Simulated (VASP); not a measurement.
# TaNbW (Fmm2) in VASP: a series of runs

TaNbW is run at these levels: PBEsol; tasks: single point.

All numbers are computed with VASP 6.6.1; they aren't measurements. Logs are shortened: lines on timing, memory, paths and dates and some standing lists are left out, and cuts for length are marked.

### Step 1. The cell of the first run

It takes space group Fmm2 (No. 42, orthorhombic). Conventional cell: a = 3.253 Å, b = 4.705 Å, c = 13.853 Å, α = 90.00°, β = 90.00°, γ = 90.00°. Within 3.6 Å of W (site symmetry mm2) lie 4 Ta at 2.76 to 3.24 Å and 4 Nb at 2.80 to 3.27 Å and 6 W at 2.86 to 3.25 Å. Within 3.6 Å of Ta (site symmetry mm2) lie 4 W at 2.76 to 3.24 Å and 6 Ta at 2.86 to 3.25 Å and 4 Nb at 2.91 to 3.37 Å. Within 3.7 Å of Nb (site symmetry mm2) lie 4 W at 2.80 to 3.27 Å and 6 Nb at 2.86 to 3.25 Å and 4 Ta at 2.91 to 3.37 Å.

### Step 2. Single point, PBEsol (17.67 Å³/atom)

Contents of INCAR:

```
SYSTEM = TaNbW
ALGO     = Normal         ! electronic algorithm
EDIFF    = 1E-6           ! SCF threshold, eV
ENCUT    = 500            ! plane-wave cutoff, eV
GGA      = PS             ! functional
GGA_COMPAT= .FALSE.      
ISIF     = 2              ! what is computed and relaxed
ISMEAR   = -1             ! smearing method
LASPH    = .TRUE.         ! aspherical terms in the spheres
LCHARG   = .TRUE.         ! write CHGCAR
LELF     = .TRUE.         ! ELF
LREAL    = .FALSE.        ! projectors in reciprocal space
LVHAR    = .TRUE.       
LWAVE    = .FALSE.        ! write WAVECAR
NBANDS   = 26             ! bands
NELM     = 120            ! most SCF steps
PREC     = Accurate       ! precision mode
SIGMA    = 0.05           ! smearing width, eV
```

Contents of KPOINTS:

```
k-points
0
G
  10 10 10
  0 0 0
```

Contents of POSCAR:

```
TaNbW
1.0
    0.0000000000      2.3526019827      6.9263133503
    1.6265229789      0.0000000000      6.9263133503
    1.6265229789      2.3526019827      0.0000000000
W Ta Nb
1 1 1
Direct
    0.3323857900      0.3323857900      0.6676142100
    0.6710551500      0.6710551500      0.3289448500
    0.9965620600      0.9965620600      0.0034379400
```

Potentials or basis: VASP PAW PBE potentials, release 64 (W_sv, Ta_pv, Nb_sv).

On the command line:

```console
$ cat potpaw_PBE.64/W_sv/POTCAR potpaw_PBE.64/Ta_pv/POTCAR potpaw_PBE.64/Nb_sv/POTCAR > POTCAR
$ mpirun -np 1 vasp_std > vasp.out
```

OUTCAR:

```text
SYSTEM = TaNbW
   EDIFF = 1E-6
   ENCUT = 500
   GGA = PS
   ISIF = 2
   ISMEAR = -1
   LASPH = .TRUE.
   LREAL = .FALSE.
   NELM = 120
   PREC = Accurate

 ion  position               nearest neighbor table
   1  0.332  0.332  0.668-   2 2.76   2 2.76   3 2.80   3 2.80   2 3.24   2 3.24
   2  0.671  0.671  0.329-   1 2.76   1 2.76   3 2.91   3 2.91   1 3.24   1 3.24
   3  0.997  0.997  0.003-   1 2.80   1 2.80   2 2.91   2 2.91

  LATTYP: Found a face centered orthorhombic cell.
 ALAT       =     3.2530459578
 B/A-ratio  =     1.4463994750
 C/A-ratio  =     4.2583556704

  Lattice vectors:

 A1 = (   0.0000000000,   2.3526019827,   6.9263133503)
 A2 = (   1.6265229789,   0.0000000000,   6.9263133503)
 A3 = (   1.6265229789,   2.3526019827,   0.0000000000)

Analysis of symmetry for initial positions (statically):
=====================================================================
 Subroutine PRICEL returns:
 Original cell was already a primitive cell.

 Routine SETGRP: Setting up the symmetry group for a
 face centered orthorhombic supercell.

 Subroutine GETGRP returns: Found  4 space group operations
 (whereof  4 operations were pure point group operations)
 out of a pool of  8 trial point group operations.

The static configuration has the point symmetry C_2v.

Analysis of symmetry for dynamics (positions and initial velocities):
=====================================================================
 Subroutine PRICEL returns:
 Original cell was already a primitive cell.

 Routine SETGRP: Setting up the symmetry group for a
 face centered orthorhombic supercell.

 Subroutine GETGRP returns: Found  4 space group operations
 (whereof  4 operations were pure point group operations)
 out of a pool of  8 trial point group operations.

The dynamic configuration has the point symmetry C_2v.

 Subroutine INISYM returns: Found  4 space group operations
 (whereof  4 operations are pure point group operations),
 and found     1 'primitive' translations

----------------------------------------------------------------------------------------

                                     Primitive cell

  volume of cell :      53.0079

  direct lattice vectors                    reciprocal lattice vectors
     0.000000000  2.352601983  6.926313350    -0.307404203  0.212530638  0.072188475
     1.626522979  0.000000000  6.926313350     0.307404203 -0.212530638  0.072188475
     1.626522979  2.352601983  0.000000000     0.307404203  0.212530638 -0.072188475

  length of vectors
     7.314954047  7.114730749  2.860124663     0.380628155  0.380628155  0.380628155

  position of ions in fractional coordinates (direct lattice)
     0.332385790  0.332385790  0.667614210
     0.671055150  0.671055150  0.328944850
     0.996562060  0.996562060  0.003437940

  ion indices of the primitive-cell ions
   primitive index   ion index
                 1           1
                 2           2
                 3           3

----------------------------------------------------------------------------------------

 KPOINTS: k-points

Automatic generation of k-mesh.
 Grid dimensions read from file:
 generate k-points for:   10   10   10

 Generating k-lattice:

  Cartesian coordinates                     Fractional coordinates (reciprocal lattice)
    -0.030740420  0.021253064  0.007218848     0.100000000  0.000000000  0.000000000
     0.030740420 -0.021253064  0.007218848    -0.000000000  0.100000000 -0.000000000
     0.030740420  0.021253064 -0.007218848     0.000000000  0.000000000  0.100000000

  Length of vectors
     0.038062815  0.038062815  0.038062815

  Shift w.r.t. Gamma in fractional coordinates (k-lattice)
     0.000000000  0.000000000  0.000000000

 Subroutine IBZKPT returns following result:
 ===========================================

 Found    171 irreducible k-points:

 Following reciprocal coordinates:
            Coordinates               Weight
  0.000000  0.000000  0.000000      1.000000
  0.100000  0.000000 -0.000000      8.000000
  0.200000  0.000000 -0.000000      8.000000
  0.300000  0.000000  0.000000      8.000000
  0.400000  0.000000  0.000000      8.000000
  0.500000  0.000000  0.000000      4.000000
[... 16 lines left out ...]
  0.300000  0.300000  0.000000      2.000000
  0.400000  0.300000  0.000000      8.000000
 [... further k-points ...]
   k-points           NKPTS =    171   k-points in BZ     NKDIM =    171   number of bands    NBANDS=     26
   number of dos      NEDOS =    301   number of ions     NIONS =      3
   total plane-waves  NPLWV =  69984
   dimension x,y,z NGX =    54 NGY =   54 NGZ =   24
   dimension x,y,z NGXF=   108 NGYF=  108 NGZF=   48
   ions per type =               1   1   1
   NGX,Y,Z   is equivalent  to a cutoff of  12.27, 12.62, 13.95 a.u.
   NGXF,Y,Z  is equivalent  to a cutoff of  24.55, 25.24, 27.90 a.u.
 SYSTEM =  TaNbW
   PREC   = accura    normal or accurate (medium, high low for compatibility)
   ISTART =      0    job   : 0-new  1-cont  2-samecut
   ICHARG =      2    charge: 1-file 2-atom 10-const
   ISPIN  =      1    spin polarized calculation?
   LNONCOLLINEAR =      F non collinear calculations
   LSORBIT =      F    spin-orbit coupling
   LASPH  =      T    aspherical Exc in radial PAW
   ENCUT  =  500.0 eV  36.75 Ry    6.06 a.u.  13.34 12.97  5.21*2*pi/ulx,y,z
   NELM   =    120;   NELMIN=  2; NELMDL= -5     # of ELM steps
   EDIFF  = 0.1E-05   stopping-criterion for ELM
   LREAL  =      F    real-space projection
   EDIFFG = 0.1E-04   stopping-criterion for IOM
   NSW    =      0    number of steps for IOM
   IBRION =     -1    ionic relax: 0-MD 1-quasi-New 2-CG
   NFREE  =      0    steps in history (QN), initial steepest desc. (CG)
   ISIF   =      2    stress and relaxation
   ISYM   =      2    0-nonsym 1-usesym 2-fastsym
   POTIM  = 0.5000    time-step for ionic-motion
   TEBEG  =    0.0;   TEEND  =   0.0 temperature during run
   PSTRESS=    0.0 pullay stress
   NELECT =      38.0000    total number of electrons
   NUPDOWN=      -1.0000    fix difference up-down
   EMIN   =  10.00;   EMAX   =-10.00  energy-range for DOS
   EFERMI =   0.00;   METHOD = LEGACY
   ISMEAR =    -1;   SIGMA  =   0.05  broadening in eV -4-tet -1-fermi 0-gaus
   EFERMI_NEDOS =   21; number of points for ismear=-14 and -15
   IALGO  =     38    algorithm
   IMIX   =      4    mixing-type and parameters
     AMIX     =   0.40;   BMIX     =  1.00
     AMIX_MAG =   1.60;   BMIX_MAG =  1.00
  volume/ion in A,a.u.               =      17.67       119.24
  Fermi-wavevector in a.u.,A,eV,Ry     =   1.465174  2.768777 29.208087  2.146734
  Thomas-Fermi vector in A             =   2.581062
   LORBIT       =      0    0 simple, 1 ext, 2 COOP (PROOUT), +10 PAW based schemes
   GGA     = PS    functional components
   LHFCALC =     F    Hartree Fock is set to
   AEXX    =    0.0000 exact exchange contribution
   IVDW    =     0    specifies the selected vdW correction
   LEPSILON=     F    determine dielectric tensor
   LRPA    =     F    only Hartree local field effects (RPA)
 non-spin polarized calculation
  energy-cutoff  :      500.00
  volume of cell :       53.01
 maximum number of plane-waves:      1361
 NGX is ok and might be reduce to    54
   NGX = 27   NGY = 25   NGZ = 11

 number of electron      38.0000001 magnetization

 Free energy of the ion-electron system (eV)
  ---------------------------------------------------
  ext. energy  EPLUGINS =         0.00000000
  ---------------------------------------------------
  free energy    TOTEN  =       -37.33031829 eV

  energy without entropy =      -37.29993246  energy(sigma->0) =      -37.31512538

 E-fermi :   8.6329     XC(G=0): -12.8988

 val. band max:        8.6237365649   @ k =   0.5000   0.5000   0.0000
 cond. band min:       8.6331028965   @ k =   0.3000   0.1000   0.1000
 fundamental gap:      0.0093663316
 Fermi energy:         8.6329369580

 k-point     1 :       0.0000    0.0000    0.0000
  band No.  band energies     occupation
      1     -64.7815      2.00000
      2     -45.4961      2.00000
      3     -29.0234      2.00000
      4     -28.7360      2.00000
      5     -28.5847      2.00000
      6     -25.0351      2.00000
[... 18 lines left out ...]
     25      12.2391      0.00000
     26      12.2638      0.00000

 k-point     2 :       0.1000    0.0000   -0.0000
  band No.  band energies     occupation
      1     -64.7777      2.00000
      2     -45.4839      2.00000
      3     -29.0151      2.00000
      4     -28.7743      2.00000
      5     -28.6146      2.00000
      6     -25.0232      2.00000
[... 18 lines left out ...]
     25      12.0764      0.00000
     26      12.4354      0.00000

 k-point     3 :       0.2000    0.0000   -0.0000
  band No.  band energies     occupation
      1     -64.7678      2.00000
      2     -45.4520      2.00000
      3     -28.9934      2.00000
      4     -28.9111      2.00000
      5     -28.6535      2.00000
      6     -24.9934      2.00000
[... 18 lines left out ...]
     25      12.1350      0.00000
     26      12.6334      0.00000

 k-point     4 :       0.3000    0.0000    0.0000
  band No.  band energies     occupation
      1     -64.7555      2.00000
      2     -45.4123      2.00000
      3     -29.1008      2.00000
      4     -28.9660      2.00000
      5     -28.6755      2.00000
      6     -25.1077      2.00000
[... 18 lines left out ...]
     25      12.3493      0.00000
     26      12.9541      0.00000

 k-point     5 :       0.4000    0.0000    0.0000
  band No.  band energies     occupation
      1     -64.7455      2.00000
      2     -45.3798      2.00000
      3     -29.2546      2.00000
      4     -28.9441      2.00000
      5     -28.6882      2.00000
      6     -25.3128      2.00000
[... 18 lines left out ...]
     25      12.9323      0.00000
     26      13.5449      0.00000

 k-point     6 :       0.5000    0.0000    0.0000
  band No.  band energies     occupation
      1     -64.7417      2.00000
      2     -45.3674      2.00000
      3     -29.3129      2.00000
      4     -28.9357      2.00000
      5     -28.6925      2.00000
      6     -25.3901      2.00000
[... 427 lines left out ...]
 k-point    21 :      -0.3000    0.2000    0.0000
  band No.  band energies     occupation
      1     -64.7417      2.00000
      2     -45.3674      2.00000
      3     -29.3129      2.00000
      4     -28.9357      2.00000
      5     -28.6926      2.00000
      6     -25.3901      2.00000
[... 18 lines left out ...]
     25      12.9874      0.00000
     26      13.6817      0.00000

 k-point    22 :      -0.2000    0.2000    0.0000
  band No.  band energies     occupation
      1     -64.7455      2.00000
      2     -45.3798      2.00000
      3     -29.2547      2.00000
      4     -28.9444      2.00000
      5     -28.6882      2.00000
      6     -25.3123      2.00000
[... 18 lines left out ...]
     25      13.0520      0.00000
     26      13.6473      0.00000

 k-point    23 :       0.3000    0.3000    0.0000
  band No.  band energies     occupation
      1     -64.7815      2.00000
      2     -45.4960      2.00000
      3     -29.0248      2.00000
      4     -28.7360      2.00000
      5     -28.5847      2.00000
      6     -25.0289      2.00000
[... 18 lines left out ...]
     25      11.4700      0.00000
     26      12.1672      0.00000

 k-point    24 :       0.4000    0.3000    0.0000
  band No.  band energies     occupation
      1     -64.7777      2.00000
      2     -45.4839      2.00000
      3     -29.0164      2.00000
      4     -28.7742      2.00000
      5     -28.6146      2.00000
      6     -25.0176      2.00000
[... 18 lines left out ...]
     25      11.6795      0.00000
     26      12.0900      0.00000

 [... further k-points ...]
[... 5 lines left out ...]
  --------------------------------------------------------------------------------------
  -------------------------------------------------------------------------------------
  Total       -2.9223435     -3.4450134     -3.3164581      0.0000000      0.0000000      0.0000000
  in kB      -88.3285401   -104.1263631   -100.2407486      0.0000000      0.0000000      0.0000000
  external PRESSURE =     -97.5652173 kB  Pullay stress =       0.0000000 kB

 VOLUME and BASIS-vectors are now :
 -----------------------------------------------------------------------------
  energy-cutoff  :      500.00
  volume of cell :       53.01
      direct lattice vectors                 reciprocal lattice vectors
     0.000000000  2.352601983  6.926313350    -0.307404203  0.212530638  0.072188475
     1.626522979  0.000000000  6.926313350     0.307404203 -0.212530638  0.072188475
     1.626522979  2.352601983  0.000000000     0.307404203  0.212530638 -0.072188475

 POSITION                                       TOTAL-FORCE (eV/Angst)
 -----------------------------------------------------------------------------------
      1.62652      2.35260      4.60442         0.000000      0.000000      0.130902
      1.62652      2.35260      9.29588         0.000000      0.000000     -0.069048
      1.62652      2.35260     13.80500         0.000000      0.000000     -0.061854
 -----------------------------------------------------------------------------------
    total drift:                                0.000002      0.000001     -0.000172

  FREE ENERGIE OF THE ION-ELECTRON SYSTEM (eV)
  ---------------------------------------------------
  free  energy   TOTEN  =       -37.3303182888 eV

  energy  without entropy=      -37.2999324629  energy(sigma->0) =      -37.31512538
```

It took 14 min on 1 thread of Intel Xeon 8259CL, shared host; peak memory 0.4 GiB.

What came out:

| Quantity | Value |
| --- | --- |
| Free energy | -37.3303 eV |
| Pressure | -9.8 GPa |
| Largest force | 0.131 eV/Å |
| Band gap on the k mesh | zero (bands 19 and 20 overlap by 3.06 eV) |

Forces in eV/Å, atoms in the order of the input:
```
W    0.000  0.000  0.131
Ta   0.000  0.000 -0.069
Nb   0.000  0.000 -0.062
```

Levels at points of the mesh, in eV from the Fermi level:
```
           k point  band 15  band 16  band 17  band 18  band 19  band 20  band 21  band 22  band 23  band 24
(0.00, 0.00, 0.00)    -1.77    -0.93    -0.38     0.01     0.02     0.30     0.50     2.46     2.80     3.02
(0.50, 0.00, 0.00)    -2.11    -1.74    -1.50    -0.24    -0.07     1.78     2.52     3.07     3.32     4.06
(0.50, 0.50, 0.00)    -1.94    -0.30    -0.20    -0.01     0.07     0.71     1.82     1.86     1.97     2.68
(0.50, 0.00, 0.50)    -3.10    -2.94    -1.94     1.47     2.42     2.46     2.94     2.94     3.36     4.19
(0.00, 0.50, 0.50)    -3.16    -1.15    -1.03    -0.66    -0.17     1.48     1.76     5.23     5.94     6.09
```

Caveat: the cell stands under tension; the PAW data sets were made with another functional, which shifts forces and pressure a little; spin-orbit coupling is left out, which moves the levels of the heavy elements.

### Step 3. Single point, PBEsol (18.36 Å³/atom)

This run uses another cell than the first one, of 18.36 Å³/atom.

Contents of INCAR:

```
PREC = Accurate
ENCUT = 500
EDIFF = 1E-6
ISMEAR = -1
SIGMA = 0.05
LREAL = False
LASPH = True
NELM = 120
ALGO = Normal
ISIF = 2
LWAVE = False
LCHARG = True
GGA = PS
LELF = True
LVHAR = True
NBANDS = 26
GGA_COMPAT = False
```

Contents of KPOINTS:

```
Automatic mesh
0
Gamma
  10 10 10
```

Contents of POSCAR:

```
TaNbW
1.0
    0.0000000000      2.3829614858      7.0156949937
    1.6475126872      0.0000000000      7.0156949937
    1.6475126872      2.3829614858      0.0000000000
W Ta Nb
1 1 1
Direct
    0.3323857900      0.3323857900      0.6676142100
    0.6710551500      0.6710551500      0.3289448500
    0.9965620600      0.9965620600      0.0034379400
```

Potentials or basis: VASP PAW PBE potentials, release 64 (W_sv, Ta_pv, Nb_sv).

On the command line:

```console
$ cat potpaw_PBE.64/W_sv/POTCAR potpaw_PBE.64/Ta_pv/POTCAR potpaw_PBE.64/Nb_sv/POTCAR > POTCAR
$ mpirun -np 1 vasp_std > vasp.out
```

OUTCAR:

```text
PREC = Accurate
   ENCUT = 500
   EDIFF = 1E-6
   ISMEAR = -1
   LREAL = False
   LASPH = True
   NELM = 120
   ISIF = 2
   GGA = PS

 ion  position               nearest neighbor table
   1  0.332  0.332  0.668-   2 2.80   2 2.80   3 2.83   3 2.83   2 3.29   2 3.29
   2  0.671  0.671  0.329-   1 2.80   1 2.80   3 2.95   3 2.95   1 3.29   1 3.29
   3  0.997  0.997  0.003-   1 2.83   1 2.83   2 2.95   2 2.95

  LATTYP: Found a face centered orthorhombic cell.
 ALAT       =     3.2950253744
 B/A-ratio  =     1.4463994750
 C/A-ratio  =     4.2583556705

  Lattice vectors:
[... 194 lines left out ...]
      6     -25.5608      2.00000
[... 685 lines left out ...]
     25      11.1171      0.00000
     26      11.5153      0.00000

 [... further k-points ...]
[... 5 lines left out ...]
  --------------------------------------------------------------------------------------
  -------------------------------------------------------------------------------------
  Total       -5.4226940     -5.8972225     -5.8620654      0.0000000      0.0000000      0.0000000
  in kB     -157.7172483   -171.5187517   -170.4962195      0.0000000      0.0000000      0.0000000
  external PRESSURE =    -166.5774065 kB  Pullay stress =       0.0000000 kB

 VOLUME and BASIS-vectors are now :
 -----------------------------------------------------------------------------
  energy-cutoff  :      500.00
  volume of cell :       55.09
      direct lattice vectors                 reciprocal lattice vectors
     0.000000000  2.382961486  7.015694994    -0.303487799  0.209822946  0.071268777
     1.647512687  0.000000000  7.015694994     0.303487799 -0.209822946  0.071268777
     1.647512687  2.382961486  0.000000000     0.303487799  0.209822946 -0.071268777

 POSITION                                       TOTAL-FORCE (eV/Angst)
 -----------------------------------------------------------------------------------
      1.64751      2.38296      4.66383         0.000000      0.000000      0.075178
      1.64751      2.38296      9.41584         0.000000      0.000000      0.070085
      1.64751      2.38296     13.98315         0.000000      0.000000     -0.145264
 -----------------------------------------------------------------------------------
    total drift:                               -0.000004     -0.000003     -0.000029

  FREE ENERGIE OF THE ION-ELECTRON SYSTEM (eV)
  ---------------------------------------------------
  free  energy   TOTEN  =       -37.1588211380 eV

  energy  without entropy=      -37.1275173460  energy(sigma->0) =      -37.14316924
```

Wall time 9 min (1 thread of Intel Xeon 8259CL, shared host); peak memory 0.41 GiB.

What came out:

```
Free energy            : -37.1588 eV
Pressure               : -16.7 GPa
Largest force          : 0.145 eV/Å
Band gap on the k mesh : zero (bands 19 and 20 overlap by 2.92 eV)
```

Forces on the atoms (eV/Å):
```
W    0.000  0.000  0.075
Ta   0.000  0.000  0.070
Nb   0.000  0.000 -0.145
```

Levels at points of the mesh, in eV from the Fermi level:
```csv
k point,band 16,band 17,band 18,band 19,band 20,band 21,band 22,band 23
"(0.00, 0.00, 0.00)",-0.86,-0.41,0.03,0.03,0.26,0.49,2.35,2.68
"(0.50, 0.00, 0.00)",-1.64,-1.41,-0.28,-0.11,1.62,2.41,2.93,3.17
"(0.50, 0.50, 0.00)",-0.26,-0.18,0.02,0.09,0.69,1.66,1.79,1.90
"(0.50, 0.00, 0.50)",-2.78,-1.82,1.32,2.30,2.35,2.81,2.82,3.21
"(0.00, 0.50, 0.50)",-1.08,-1.00,-0.65,-0.13,1.43,1.71,4.96,5.65
```

Caveat: the cell stands under tension; the PAW data sets were made with another functional, which shifts forces and pressure a little; spin-orbit coupling is left out, which moves the levels of the heavy elements.
